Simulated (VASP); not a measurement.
# Li3Ti8O16 (a cell with a defect) in VASP: further runs

The runs below take Li3Ti8O16 (a cell with a defect) through single point, with LDA.

All numbers are computed with VASP 6.6.1; they aren't measurements. Logs are shortened: lines on timing, memory, paths and dates and some standing lists are left out, and cuts for length are marked.

### Step 1. The cell of the first run

The cell holds a defect, 27 atoms: a = 5.905 Å, b = 5.905 Å, c = 9.766 Å, α = 90.00°, β = 90.00°, γ = 60.06°.

### Step 2. Single point, LDA

Input file INCAR:

```
PREC = Accurate
ENCUT = 650
EDIFF = 1E-6
ISMEAR = -1
SIGMA = 0.05
LREAL = False
LASPH = True
NELM = 120
ALGO = Normal
ISIF = 2
LWAVE = False
LCHARG = False
GGA = CA
NBANDS = 120
GGA_COMPAT = False
```

Input file KPOINTS:

```
regular mesh
0
Gamma
  2 2 1
```

Input file POSCAR:

```
Li3Ti8O16
1.0
   -2.9551890000     -5.1126200000      0.0000000000
    2.9551890000     -5.1126200000      0.0000000000
    0.0000000000      0.0000000000      9.7657150000
Li Ti O
3 8 16
Direct
    0.3818131872      0.3225614778      0.9918577390
    0.2275270473      0.0900400710      0.4468285220
    0.8412297203      0.8497232549      0.9547380811
    0.8949656030      0.3350690955      0.8625379709
    0.1110322457      0.6258893327      0.3703773866
    0.3911937877      0.3606712052      0.6367480517
    0.1179763461      0.1567555917      0.1431846004
    0.3473349953      0.8668956731      0.8790344588
    0.6314532490      0.1419075719      0.3733162395
    0.8468012703      0.8522493144      0.6488209005
    0.6253835434      0.6545864133      0.1481407147
    0.7920226748      0.2751014220      0.2445187065
    0.0183254685      0.0371059932      0.9789964176
    0.4740877806      0.4577436483      0.4781831131
    0.2168544237      0.7025763183      0.7400175000
    0.2913583250      0.2647948802      0.2724838888
    0.0333455970      0.5106416346      0.5363048174
    1.0365166809      0.4574335833      0.0405807460
    0.2612237012      0.1700620192      0.7918928619
    0.3151306975      0.8254195487      0.2320567414
    0.5528466130      0.5297685628      0.9914379029
    0.9757283712      0.9843234222      0.4773229610
    0.7556430573      0.1710442381      0.7349282669
    0.8140148429      0.7711411045      0.2729549244
    0.5093331741      0.0272997069      0.5383425586
    0.4746929686      0.9673856525      0.0585722602
    0.7588797114      0.7156675852      0.7926301351
```

Potentials or basis: VASP PAW LDA potentials, release 64 (Li_sv, Ti_sv, O).

Run with:

```sh
$ cat potpaw_LDA.64/Li_sv/POTCAR potpaw_LDA.64/Ti_sv/POTCAR potpaw_LDA.64/O/POTCAR > POTCAR
$ mpirun -np 1 vasp_std > vasp.out
```

OUTCAR:

```text
PREC = Accurate
   ENCUT = 650
   EDIFF = 1E-6
   ISMEAR = -1
   LREAL = False
   LASPH = True
   NELM = 120
   ISIF = 2
   GGA = CA

 ion  position               nearest neighbor table
   1  0.382  0.323  0.992-  18 1.84  21 1.94  26 1.99   7 2.66
   2  0.228  0.090  0.447-  25 1.76  22 1.90  16 2.12   9 2.65
   3  0.841  0.850  0.955-  13 1.88  27 1.94  26 2.17  18 2.18
   4  0.895  0.335  0.863-  13 1.91  23 1.99  19 2.00  27 2.09  21 2.16  18 2.20   8 2.73
   5  0.111  0.626  0.370-  24 1.79  17 1.90  16 2.08  22 2.13  14 2.14
   6  0.391  0.361  0.637-  14 1.80  25 1.98  15 2.02  17 2.08  23 2.10  19 2.24  10 2.86   9 2.91

   7  0.118  0.157  0.143-  18 1.88  20 1.91  16 1.92  12 1.96  13 1.96  26 2.00   1 2.66
   8  0.347  0.867  0.879-  19 1.81  13 1.95  15 2.03  21 2.06  26 2.11  27 2.29   4 2.73
   9  0.631  0.142  0.373-  14 1.91  12 1.96  25 2.02  16 2.02  22 2.04  24 2.14   2 2.65   6 2.91

  10  0.847  0.852  0.649-  27 1.82  23 1.88  25 2.04  17 2.07  15 2.10  22 2.14   6 2.86
  11  0.625  0.655  0.148-  20 1.79  26 1.82  21 1.84  24 1.99  12 2.16  18 2.35
  12  0.792  0.275  0.245-   7 1.96   9 1.96  11 2.16
  13  0.018  0.037  0.979-   3 1.88   4 1.91   8 1.95   7 1.96
  14  0.474  0.458  0.478-   6 1.80   9 1.91   5 2.14
  15  0.217  0.703  0.740-   6 2.02   8 2.03  10 2.10
  16  0.291  0.265  0.272-   7 1.92   9 2.02   5 2.08   2 2.12
  17  0.033  0.511  0.536-   5 1.90  10 2.07   6 2.08
  18  0.037  0.457  0.041-   1 1.84   7 1.88   3 2.18   4 2.20  11 2.35
  19  0.261  0.170  0.792-   8 1.81   4 2.00   6 2.24
  20  0.315  0.825  0.232-  11 1.79   7 1.91
  21  0.553  0.530  0.991-  11 1.84   1 1.94   8 2.06   4 2.16
  22  0.976  0.984  0.477-   2 1.90   9 2.04   5 2.13  10 2.14
  23  0.756  0.171  0.735-  10 1.88   4 1.99   6 2.10
  24  0.814  0.771  0.273-   5 1.79  11 1.99   9 2.14
  25  0.509  0.027  0.538-   2 1.76   6 1.98   9 2.02  10 2.04
  26  0.475  0.967  0.059-  11 1.82   1 1.99   7 2.00   8 2.11   3 2.17
  27  0.759  0.716  0.793-  10 1.82   3 1.94   4 2.09   8 2.29

  LATTYP: Found a base centered orthorhombic cell.
 ALAT       =     5.9103780000
 B/A-ratio  =     1.7300483996
 C/A-ratio  =     1.6522995653

  Lattice vectors:

 A1 = (  -2.9551890000,   5.1126200000,   0.0000000000)
 A2 = (  -2.9551890000,  -5.1126200000,   0.0000000000)
 A3 = (   0.0000000000,   0.0000000000,   9.7657150000)

Analysis of symmetry for initial positions (statically):
=====================================================================
 Subroutine PRICEL returns:
 Original cell was already a primitive cell.

 Routine SETGRP: Setting up the symmetry group for a
 base centered orthorhombic supercell.

 Subroutine GETGRP returns: Found  1 space group operations
 (whereof  1 operations were pure point group operations)
[... 154 lines left out ...]
   TEBEG  =    0.0;   TEEND  =   0.0 temperature during run
   PSTRESS=    0.0 pullay stress
   NELECT =     201.0000    total number of electrons
   NUPDOWN=      -1.0000    fix difference up-down
   EMIN   =  10.00;   EMAX   =-10.00  energy-range for DOS
   EFERMI =   0.00;   METHOD = LEGACY
   ISMEAR =    -1;   SIGMA  =   0.05  broadening in eV -4-tet -1-fermi 0-gaus
   EFERMI_NEDOS =   21; number of points for ismear=-14 and -15
   IALGO  =     38    algorithm
   IMIX   =      4    mixing-type and parameters
     AMIX     =   0.40;   BMIX     =  1.00
     AMIX_MAG =   1.60;   BMIX_MAG =  1.00
  volume/ion in A,a.u.               =      10.93        73.76
  Fermi-wavevector in a.u.,A,eV,Ry     =   1.440409  2.721979 28.229081  2.074779
  Thomas-Fermi vector in A             =   2.559157
   LORBIT       =      0    0 simple, 1 ext, 2 COOP (PROOUT), +10 PAW based schemes
   GGA     = CA    functional components
   LHFCALC =     F    Hartree Fock is set to
   AEXX    =    0.0000 exact exchange contribution
   IVDW    =     0    specifies the selected vdW correction
   LEPSILON=     F    determine dielectric tensor
   LRPA    =     F    only Hartree local field effects (RPA)
 non-spin polarized calculation
  energy-cutoff  :      650.00
  volume of cell :      295.10
 maximum number of plane-waves:     11106
 NGX is ok and might be reduce to    50
   NGX = 25   NGY = 25   NGZ = 41

 number of electron     200.9999990 magnetization

 Free energy of the ion-electron system (eV)
  ---------------------------------------------------
  ext. energy  EPLUGINS =         0.00000000
  ---------------------------------------------------
  free energy    TOTEN  =      -242.93921021 eV

  energy without entropy =     -242.81039477  energy(sigma->0) =     -242.87480249

 E-fermi :   6.0056     XC(G=0): -11.2438

 val. band max:        5.9994544437   @ k =   0.5000   0.5000   0.0000
 cond. band min:       6.0448002413   @ k =   0.0000   0.0000   0.0000
 fundamental gap:      0.0453457976
 Fermi energy:         6.0056293886

 k-point     1 :       0.0000    0.0000    0.0000
  band No.  band energies     occupation
      1     -51.9865      2.00000
      2     -51.9715      2.00000
      3     -51.8994      2.00000
      4     -51.8977      2.00000
      5     -51.8686      2.00000
      6     -51.8400      2.00000
[... 449 lines left out ...]
    111       7.0455      0.00000
    112       7.1927      0.00000
 [bands above 112 left out]

------------------------ aborting loop because EDIFF is reached ----------------------------------------

  FORCE on cell =-STRESS in cart. coord.  units (eV):
  Direction    XX          YY          ZZ          XY          YZ          ZX
  --------------------------------------------------------------------------------------
  -------------------------------------------------------------------------------------
  Total      -11.7352909    -11.8306951    -14.1271474     -3.0546817      4.6287775     -1.8460967
  in kB      -63.7149910    -64.2329733    -76.7012148    -16.5849332     25.1312485    -10.0231036
  external PRESSURE =     -68.2163930 kB  Pullay stress =       0.0000000 kB

 VOLUME and BASIS-vectors are now :
 -----------------------------------------------------------------------------
  energy-cutoff  :      650.00
  volume of cell :      295.10
      direct lattice vectors                 reciprocal lattice vectors
    -2.955189000 -5.112620000  0.000000000    -0.169193916 -0.097797216  0.000000000
     2.955189000 -5.112620000  0.000000000     0.169193916 -0.097797216  0.000000000
     0.000000000  0.000000000  9.765715000     0.000000000  0.000000000  0.102399056

 POSITION                                       TOTAL-FORCE (eV/Angst)
 -----------------------------------------------------------------------------------
     -0.17510     -3.60120      9.68620         0.029136     -0.392651     -0.068670
     -0.40630     -1.62360      4.36360         0.668552      1.186188     -0.083812
      0.02510     -8.64520      9.32370        -0.425599      0.046821      0.112364
     -1.65460     -6.28870      8.42330         1.267221     -0.396404     -0.723732
      1.52150     -3.76760      3.61700        -0.483654     -1.189279      1.601587
     -0.09020     -3.84400      6.21830         1.188794      0.165297      1.355944
[... 19 lines left out ...]
      1.45600     -7.37280      0.57200         0.490736     -2.171033     -3.175446
     -0.12770     -7.53880      7.74060         0.116171      1.896086      1.265407
 -----------------------------------------------------------------------------------
    total drift:                               -0.000255     -0.000009     -0.000491

  FREE ENERGIE OF THE ION-ELECTRON SYSTEM (eV)
  ---------------------------------------------------
  free  energy   TOTEN  =      -242.9392102130 eV

  energy  without entropy=     -242.8103947720  energy(sigma->0) =     -242.87480249
```

stdout:

```text
POSCAR found type information on POSCAR LiTiO
 POSCAR found :  3 types and      27 ions
 scaLAPACK will be used
 -----------------------------------------------------------------------------
|                                                                             |
|                                                                             |
|     You have a (more or less) 'large supercell' and for larger cells it     |
|     might be more efficient to use real-space projection operators.         |
|     Therefore, try LREAL= Auto in the INCAR file.                           |
|     Mind: For very accurate calculation, you might also keep the            |
|     reciprocal projection scheme (i.e. LREAL=.FALSE.).                      |
|                                                                             |
 -----------------------------------------------------------------------------

 LDA part: xc-table for (Slater(with rela. corr.)+CA(PZ))
 , standard interpolation
 POSCAR, INCAR and KPOINTS ok, starting setup
 FFT: planning ... GRIDC
 FFT: planning ... GRID_SOFT
 FFT: planning ... GRID
 WAVECAR not read
 entering main loop
```

Wall time 20 min (1 thread of Intel Xeon 8259CL, shared host); peak memory 0.46 GiB.

Results:

| Property | Result |
| --- | --- |
| Free energy | -242.9392 eV |
| Pressure | -6.8 GPa |
| Largest force | 3.878 eV/Å |
| Band gap on the k mesh | zero (an odd number of electrons rules out a gap without spin polarisation) |

Forces in eV/Å, atoms in the order of the input:
```
Li   0.029 -0.393 -0.069
Li   0.669  1.186 -0.084
Li  -0.426  0.047  0.112
Ti   1.267 -0.396 -0.724
Ti  -0.484 -1.189  1.602
Ti   1.189  0.165  1.356
Ti   0.369  0.466  1.419
Ti  -1.751  1.146 -1.209
Ti  -1.286 -1.441 -0.507
Ti  -1.194 -0.788 -1.453
Ti  -1.133  0.260  1.905
O    0.103 -0.570 -0.932
O   -0.484  0.862  0.236
O    0.328 -0.546 -0.926
O   -0.419 -0.316  0.502
O    0.475 -1.237  2.063
O   -0.238 -0.525 -0.311
O    1.201  0.896 -0.764
O    1.311 -1.078 -0.357
O   -0.241  2.615  1.855
O   -0.737  0.762 -1.726
O   -0.459  1.834 -0.818
O    1.337 -0.819  0.675
O    0.977  0.216 -0.210
O   -1.009 -0.882  0.274
O    0.491 -2.171 -3.175
O    0.116  1.896  1.265
```

Stress tensor (GPa, compression positive):
```
-6.37 -1.66 -1.00
-1.66 -6.42  2.51
-1.00  2.51 -7.67
```

Levels at points of the mesh, in eV from the Fermi level:
| k point | band 96 | band 97 | band 98 | band 99 | band 100 | band 101 | band 102 | band 103 | band 104 | band 105 |
| --- | --- | --- | --- | --- | --- | --- | --- | --- | --- | --- |
| (0.00, 0.00, 0.00) | -3.16 | -3.14 | -3.05 | -2.85 | -0.22 | -0.09 | 0.04 | 0.16 | 0.21 | 0.39 |
| (0.50, 0.00, 0.00) | -3.45 | -3.34 | -3.26 | -3.08 | -0.01 | 0.14 | 0.19 | 0.29 | 0.41 | 0.52 |
| (0.00, 0.50, 0.00) | -3.41 | -3.38 | -3.30 | -3.14 | -0.06 | 0.10 | 0.25 | 0.41 | 0.44 | 0.52 |
| (0.50, 0.50, 0.00) | -3.53 | -3.39 | -3.28 | -3.23 | -0.12 | -0.05 | -0.01 | 0.14 | 0.28 | 0.35 |

Caveat: the k points lie up to 0.64 Å⁻¹ apart, too coarse for converged energies and pressures of a metal; an odd number of electrons without spin polarisation forces a metal; a magnetic or distorted state may lie lower; semilocal functionals often make such compounds metallic where correlation or magnetic order opens a gap, which also shifts bond lengths.

[end of part 1 of 2]
